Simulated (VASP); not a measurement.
# YSe: single point with r2SCAN

The system is YSe.

```
Y Se
1.0
     0.00000    2.82078    2.82078
     2.82078    0.00000    2.82078
     2.82078    2.82078    0.00000
Y Se
1 1
Direct
  0.50000 0.50000 0.50000
  0.00000 0.00000 0.00000
```

* Program: VASP 6.6.1
* Task: single point
* Functional: r2SCAN
* Potentials or basis: VASP PAW PBE potentials, release 64 (Y_sv, Se)
* Cutoff: 520 eV
* k mesh: 12 × 12 × 12
* Occupations: gaussian, width 0.1 eV
* Spin: no spin polarisation

```
Pressure               : 5.9 GPa
Band gap on the k mesh : none (metal or under the smearing width)
```

Levels at points of the mesh, in eV from the Fermi level:
| k point | band 5 | band 6 | band 7 | band 8 | band 9 | band 10 | band 11 | band 12 | band 13 | band 14 |
| --- | --- | --- | --- | --- | --- | --- | --- | --- | --- | --- |
| (0.00, 0.00, 0.00) | -16.23 | -3.50 | -3.50 | -3.50 | -0.26 | -0.26 | -0.26 | 0.60 | 0.60 | 1.48 |
| (0.50, 0.00, 0.00) | -14.98 | -7.53 | -5.49 | -5.49 | 1.92 | 2.53 | 2.53 | 2.66 | 5.91 | 5.91 |
| (0.50, 0.50, 0.00) | -15.57 | -6.06 | -4.41 | -4.41 | -2.36 | 1.80 | 3.10 | 3.47 | 3.47 | 3.93 |

Run time: 8.4 min on 1 thread of Intel Xeon 8259CL (shared host), peak memory 0.22 GiB.

Caveat: the PAW data sets were made with another functional, which shifts forces and pressure a little.
